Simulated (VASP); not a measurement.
# TaGa10O18 (a cell with a defect) in VASP: single point with PBE

Aim: the single point of TaGa10O18 (a cell with a defect) with PBE.

Everything below comes from runs of VASP 6.6.1. Logs are shortened: lines on timing, memory, paths and dates and some standing lists are left out, and cuts for length are marked.

## Step 1: The cell of the first run

The cell holds a defect, 29 atoms: a = 9.250 Å, b = 5.877 Å, c = 6.416 Å, α = 103.29°, β = 103.90°, γ = 90.00°.

## Step 2: Single point, PBE

The input, INCAR:

```
ALGO = Normal
EDIFF = 1E-6
ENCUT = 520
GGA = PE
GGA_COMPAT = False
ISIF = 2
ISMEAR = -1
LASPH = True
LCHARG = False
LREAL = False
LWAVE = False
NBANDS = 144
NELECT = 250.0
NELM = 120
PREC = Accurate
SIGMA = 0.01
```

The input, KPOINTS:

```
Automatic mesh
0
Gamma
  1 1 1
  0.25 0.25 0.25
```

The input, POSCAR:

```
TaGa10O18
1.0
    0.0000000000      9.2496621800      0.0000000000
   -1.3977182400      0.0000000000      5.7085775500
    6.2279771500     -1.5416103600      0.0067278600
Ta Ga O
1 10 18
Direct
    0.1289326239      0.7018415189      0.6920271409
    0.2262511288      0.3098410691      0.3222374916
    0.3118657820      0.2321147639      0.8445978503
    0.0226768851      0.8049846801      0.1747371352
    0.5526083843      0.3103844281      0.3287560786
    0.6379773456      0.1912574030      0.8089258828
    0.3803294357      0.7882534068      0.2211288995
    0.7587474950      0.6791294914      0.6787226342
    0.8801387231      0.3168603396      0.3122224069
    0.9684994342      0.2135296103      0.8201927705
    0.6876235644      0.7909986380      0.1755300355
    0.1716551829      0.7475400136      0.0173506705
    0.1625776469      0.2563415551      0.9976644269
    0.2502069643      0.4275898066      0.6540083562
    0.0574754507      0.5837393818      0.3510104799
    0.0521067589      0.1179833725      0.3189218902
    0.2579861037      0.9280940066      0.6720631160
    0.4950190977      0.7476847735      0.0261665520
    0.5060765090      0.2492687057      0.9946179057
    0.6261845359      0.4153132878      0.6455611860
    0.3834000978      0.5262547558      0.3271117834
    0.3862909443      0.1028380699      0.3468158581
    0.6234310874      0.9017949377      0.6335619305
    0.8303473839      0.7450804958      0.0044314083
    0.8337910815      0.2600490270      0.9924646406
    0.9460074104      0.4396495947      0.6538302965
    0.7322049174      0.5615582891      0.3447045294
    0.7251063508      0.1065945406      0.3175551677
    0.9514222832      0.8908563619      0.6865027671
```

Potentials or basis: VASP PAW PBE potentials, release 64 (Ta_pv, Ga_d, O).

Run with:

```sh
cat potpaw_PBE.64/Ta_pv/POTCAR potpaw_PBE.64/Ga_d/POTCAR potpaw_PBE.64/O/POTCAR > POTCAR
mpirun -np 1 vasp_std > vasp.out
```

OUTCAR:

```text
EDIFF = 1E-6
   ENCUT = 520
   GGA = PE
   ISIF = 2
   ISMEAR = -1
   LASPH = True
   LREAL = False
   NELECT = 250.0
   NELM = 120
   PREC = Accurate

 ion  position               nearest neighbor table
   1  0.129  0.702  0.692-  17 1.83  14 1.97  29 1.98  12 1.98  15 2.08  26 2.22   2 3.20
   2  0.226  0.310  0.322-  22 1.92  21 1.92  16 1.96  13 1.97  14 2.04  15 2.25   1 3.20
   3  0.312  0.232  0.845-  19 1.81  14 1.86  13 1.87  17 1.87
   4  0.023  0.805  0.175-  24 1.84  16 1.85  12 1.88  15 1.89
   5  0.553  0.310  0.329-  20 1.93  28 2.00  22 2.00  21 2.01  19 2.03  27 2.19
   6  0.638  0.191  0.809-  23 1.80  20 1.85  19 1.88  25 1.89
   7  0.380  0.788  0.221-  18 1.80  21 1.82  22 1.83  12 2.03
   8  0.759  0.679  0.679-  23 1.83  20 1.92  24 1.98  27 2.05  29 2.16  26 2.24
   9  0.880  0.317  0.312-  28 1.90  25 1.94  16 1.97  27 2.00  26 2.08  15 2.20
  10  0.968  0.214  0.820-  25 1.84  13 1.86  26 1.87  29 1.88
  11  0.688  0.791  0.176-  18 1.80  28 1.86  24 1.89  27 1.90
  12  0.172  0.748  0.017-   4 1.88   1 1.98   7 2.03
  13  0.163  0.256  0.998-  10 1.86   3 1.87   2 1.97
  14  0.250  0.428  0.654-   3 1.86   1 1.97   2 2.04
  15  0.057  0.584  0.351-   4 1.89   1 2.08   9 2.20   2 2.25
  16  0.052  0.118  0.319-   4 1.85   2 1.96   9 1.97
  17  0.258  0.928  0.672-   1 1.83   3 1.87
  18  0.495  0.748  0.026-  11 1.80   7 1.80
  19  0.506  0.249  0.995-   3 1.81   6 1.88   5 2.03
  20  0.626  0.415  0.646-   6 1.85   8 1.92   5 1.93
  21  0.383  0.526  0.327-   7 1.82   2 1.92   5 2.01
  22  0.386  0.103  0.347-   7 1.83   2 1.92   5 2.00
  23  0.623  0.902  0.634-   6 1.80   8 1.83
  24  0.830  0.745  0.004-   4 1.84  11 1.89   8 1.98
  25  0.834  0.260  0.992-  10 1.84   6 1.89   9 1.94
  26  0.946  0.440  0.654-  10 1.87   9 2.08   1 2.22   8 2.24
  27  0.732  0.562  0.345-  11 1.90   9 2.00   8 2.05   5 2.19
  28  0.725  0.107  0.318-  11 1.86   9 1.90   5 2.00
  29  0.951  0.891  0.687-  10 1.88   1 1.98   8 2.16

  LATTYP: Found a triclinic cell.
 ALAT       =     5.8771994966
 B/A-ratio  =     1.6412011407
 C/A-ratio  =     2.7541529852
 COS(alpha) =     0.0064926560
 COS(beta)  =     0.5439765005
 COS(gamma) =     0.7621873503

  Lattice vectors:

 A1 = (   1.3977182400,   0.0000000000,  -5.7085775500)
 A2 = (   7.6256953900,  -1.5416103600,  -5.7018496900)
 A3 = (  -9.6605178200,  -6.1664414600, -11.4306108200)

Analysis of symmetry for initial positions (statically):
=====================================================================
 Subroutine PRICEL returns:
 Original cell was already a primitive cell.

 Routine SETGRP: Setting up the symmetry group for a
 triclinic supercell.

 Subroutine GETGRP returns: Found  1 space group operations
 (whereof  1 operations were pure point group operations)
 out of a pool of  2 trial point group operations.

The static configuration has the point symmetry C_1 .

Analysis of symmetry for dynamics (positions and initial velocities):
=====================================================================
 Subroutine PRICEL returns:
 Original cell was already a primitive cell.

 Routine SETGRP: Setting up the symmetry group for a
 triclinic supercell.

 Subroutine GETGRP returns: Found  1 space group operations
 (whereof  1 operations were pure point group operations)
 out of a pool of  2 trial point group operations.

The dynamic configuration has the point symmetry C_1 .

 Subroutine INISYM returns: Found  1 space group operations
 (whereof  1 operations are pure point group operations),
 and found     1 'primitive' translations

----------------------------------------------------------------------------------------

                                     Primitive cell

  volume of cell :     328.9392

  direct lattice vectors                    reciprocal lattice vectors
     0.000000000  9.249662180  0.000000000     0.026753887  0.108112056  0.006550563
    -1.397718240  0.000000000  5.708577550    -0.000189185  0.000000000  0.175128666
     6.227977150 -1.541610360  0.006727860     0.160523321  0.000000000  0.039303377

  length of vectors
     9.249662180  5.877199497  6.415941641     0.111565663  0.175128768  0.165264914

  position of ions in fractional coordinates (direct lattice)
     0.128932624  0.701841519  0.692027141
     0.226251129  0.309841069  0.322237492
     0.311865782  0.232114764  0.844597850
     0.022676885  0.804984680  0.174737135
     0.552608384  0.310384428  0.328756079
     0.637977346  0.191257403  0.808925883
[... 21 lines left out ...]
     0.725106351  0.106594541  0.317555168
     0.951422283  0.890856362  0.686502767

  ion indices of the primitive-cell ions
   primitive index   ion index
                 1           1
                 2           2
                 3           3
                 4           4
                 5           5
                 6           6
[... 21 lines left out ...]
                28          28
                29          29

----------------------------------------------------------------------------------------

 KPOINTS: Automatic mesh

Automatic generation of k-mesh.
 Grid dimensions read from file:
 generate k-points for:    1    1    1

 Generating k-lattice:

  Cartesian coordinates                     Fractional coordinates (reciprocal lattice)
     0.026753887  0.108112056  0.006550563     1.000000000  0.000000000  0.000000000
    -0.000189185  0.000000000  0.175128666     0.000000000  1.000000000  0.000000000
     0.160523321  0.000000000  0.039303377     0.000000000 -0.000000000  1.000000000

  Length of vectors
     0.111565663  0.175128768  0.165264914

  Shift w.r.t. Gamma in fractional coordinates (k-lattice)
     0.250000000  0.250000000  0.250000000

 Subroutine IBZKPT returns following result:
 ===========================================

 Found      1 irreducible k-points:

 Following reciprocal coordinates:
            Coordinates               Weight
  0.250000  0.250000  0.250000      2.000000
   k-points           NKPTS =      1   k-points in BZ     NKDIM =      1   number of bands    NBANDS=    144
   number of dos      NEDOS =    301   number of ions     NIONS =     29
   total plane-waves  NPLWV = 161280
   dimension x,y,z NGX =    70 NGY =   48 NGZ =   48
   dimension x,y,z NGXF=   140 NGYF=   96 NGZF=   96
   ions per type =               1  10  18
   NGX,Y,Z   is equivalent  to a cutoff of  12.58, 13.58, 12.44 a.u.
   NGXF,Y,Z  is equivalent  to a cutoff of  25.16, 27.16, 24.87 a.u.
 SYSTEM =  unknown system
   PREC   = accura    normal or accurate (medium, high low for compatibility)
   ISTART =      0    job   : 0-new  1-cont  2-samecut
   ICHARG =      2    charge: 1-file 2-atom 10-const
   ISPIN  =      1    spin polarized calculation?
   LNONCOLLINEAR =      F non collinear calculations
   LSORBIT =      F    spin-orbit coupling
   LASPH  =      T    aspherical Exc in radial PAW
   ENCUT  =  520.0 eV  38.22 Ry    6.18 a.u.  17.20 10.93 11.93*2*pi/ulx,y,z
   NELM   =    120;   NELMIN=  2; NELMDL= -5     # of ELM steps
   EDIFF  = 0.1E-05   stopping-criterion for ELM
   LREAL  =      F    real-space projection
   EDIFFG = 0.1E-04   stopping-criterion for IOM
   NSW    =      0    number of steps for IOM
   IBRION =     -1    ionic relax: 0-MD 1-quasi-New 2-CG
   NFREE  =      0    steps in history (QN), initial steepest desc. (CG)
   ISIF   =      2    stress and relaxation
   ISYM   =      2    0-nonsym 1-usesym 2-fastsym
   POTIM  = 0.5000    time-step for ionic-motion
   TEBEG  =    0.0;   TEEND  =   0.0 temperature during run
   PSTRESS=    0.0 pullay stress
   NELECT =     250.0000    total number of electrons
   NUPDOWN=      -1.0000    fix difference up-down
   EMIN   =  10.00;   EMAX   =-10.00  energy-range for DOS
   EFERMI =   0.00;   METHOD = LEGACY
   ISMEAR =    -1;   SIGMA  =   0.01  broadening in eV -4-tet -1-fermi 0-gaus
   EFERMI_NEDOS =   21; number of points for ismear=-14 and -15
   IALGO  =     38    algorithm
   IMIX   =      4    mixing-type and parameters
     AMIX     =   0.40;   BMIX     =  1.00
     AMIX_MAG =   1.60;   BMIX_MAG =  1.00
  volume/ion in A,a.u.               =      11.34        76.54
  Fermi-wavevector in a.u.,A,eV,Ry     =   1.493997  2.823244 30.368557  2.232026
  Thomas-Fermi vector in A             =   2.606326
   LORBIT       =      0    0 simple, 1 ext, 2 COOP (PROOUT), +10 PAW based schemes
   GGA     = PE    functional components
   LHFCALC =     F    Hartree Fock is set to
   AEXX    =    0.0000 exact exchange contribution
   IVDW    =     0    specifies the selected vdW correction
   LEPSILON=     F    determine dielectric tensor
   LRPA    =     F    only Hartree local field effects (RPA)
 non-spin polarized calculation
  energy-cutoff  :      520.00
  volume of cell :      328.94
 maximum number of plane-waves:      8866
 NGX is ok and might be reduce to    70
   NGX = 35   NGY = 21   NGZ = 23

 number of electron     250.0000009 magnetization

 Free energy of the ion-electron system (eV)
  ---------------------------------------------------
  ext. energy  EPLUGINS =         0.00000000
  ---------------------------------------------------
  free energy    TOTEN  =      -179.70085660 eV

  energy without entropy =     -179.70085660  energy(sigma->0) =     -179.70085660

 E-fermi :   3.8045     XC(G=0): -11.1637

 val. band max:        3.5071957669   @ k =   0.2500   0.2500   0.2500
 cond. band min:       6.6309030755   @ k =   0.2500   0.2500   0.2500
 fundamental gap:      3.1237073087
 Fermi energy:         3.8044681954

 k-point     1 :       0.2500    0.2500    0.2500
  band No.  band energies     occupation
      1     -31.6352      2.00000
      2     -31.5910      2.00000
      3     -31.5495      2.00000
      4     -15.5461      2.00000
      5     -15.2204      2.00000
      6     -15.0868      2.00000
[... 129 lines left out ...]
    136       9.8226      0.00000
    137      10.0101      0.00000
 [bands above 137 left out]

------------------------ aborting loop because EDIFF is reached ----------------------------------------

  FORCE on cell =-STRESS in cart. coord.  units (eV):
  Direction    XX          YY          ZZ          XY          YZ          ZX
  --------------------------------------------------------------------------------------
  -------------------------------------------------------------------------------------
  Total       17.0920941     17.2258250     21.6127695     -0.6483414     -0.0255110     -0.5744165
  in kB       83.2511451     83.9025137    105.2701793     -3.1579024     -0.1242574     -2.7978335
  external PRESSURE =      90.8079460 kB  Pullay stress =       0.0000000 kB

 VOLUME and BASIS-vectors are now :
 -----------------------------------------------------------------------------
  energy-cutoff  :      520.00
  volume of cell :      328.94
      direct lattice vectors                 reciprocal lattice vectors
     0.000000000  9.249662180  0.000000000     0.026753887  0.108112056  0.006550563
    -1.397718240  0.000000000  5.708577550    -0.000189185  0.000000000  0.175128666
     6.227977150 -1.541610360  0.006727860     0.160523321  0.000000000  0.039303377

 POSITION                                       TOTAL-FORCE (eV/Angst)
 -----------------------------------------------------------------------------------
      3.32895      0.12575      4.01117         0.020746     -0.053990     -0.079687
      1.57382      1.59598      1.77092         0.006450     -0.015483      0.010763
      4.93571      1.58261      1.33073        -0.009771      0.023836      0.014411
     -0.03688     -0.05962      4.59649         0.003347      0.002780     -0.005375
      1.61366      4.60463      1.77407        -0.003689      0.002331     -0.003127
      4.77065      4.65403      1.09725        -0.009707     -0.012245     -0.004728
[... 21 lines left out ...]
      1.82874      6.21744      0.61064         0.014445      0.005722     -0.011826
      3.03036      7.74201      5.09014        -0.023918     -0.061363      0.017743
 -----------------------------------------------------------------------------------
    total drift:                                0.000582     -0.003524      0.000231

  FREE ENERGIE OF THE ION-ELECTRON SYSTEM (eV)
  ---------------------------------------------------
  free  energy   TOTEN  =      -179.7008566008 eV

  energy  without entropy=     -179.7008566008  energy(sigma->0) =     -179.70085660
```

It took 2.9 min on 1 thread of Intel Xeon (Emerald Rapids), shared host; peak memory 0.39 GiB.

Results:

- Free energy: -179.7009 eV
- Largest force: 0.163 eV/Å

Forces in eV/Å, atoms in the order of the input:
```
Ta   0.021 -0.054 -0.080
Ga   0.006 -0.015  0.011
Ga  -0.010  0.024  0.014
Ga   0.003  0.003 -0.005
Ga  -0.004  0.002 -0.003
Ga  -0.010 -0.012 -0.005
Ga   0.031  0.001  0.010
Ga   0.008  0.007  0.002
Ga  -0.007  0.009  0.005
Ga  -0.003 -0.013  0.004
Ga   0.002 -0.011  0.002
O    0.038 -0.001  0.000
O    0.016 -0.008  0.001
O    0.009  0.038 -0.056
O   -0.020  0.001 -0.027
O    0.017  0.004  0.000
O   -0.047  0.115  0.106
O   -0.059 -0.001 -0.015
O    0.014  0.004  0.008
O    0.027 -0.008  0.001
O   -0.003 -0.006  0.018
O    0.020 -0.005 -0.017
O   -0.033 -0.022  0.000
O   -0.009  0.011 -0.005
O    0.011  0.000  0.006
O   -0.001 -0.008  0.014
O   -0.009  0.001  0.005
O    0.014  0.006 -0.012
O   -0.024 -0.061  0.018
```

Caveat: the k points lie up to 1.10 Å⁻¹ apart, too coarse for converged energies, forces and pressures; the cell carries a net charge on a neutralising background, which shifts energy and pressure; the cell is charged against a uniform background, so pressure and absolute levels hang on convention; spin-orbit coupling is left out, which moves the levels of the heavy elements.
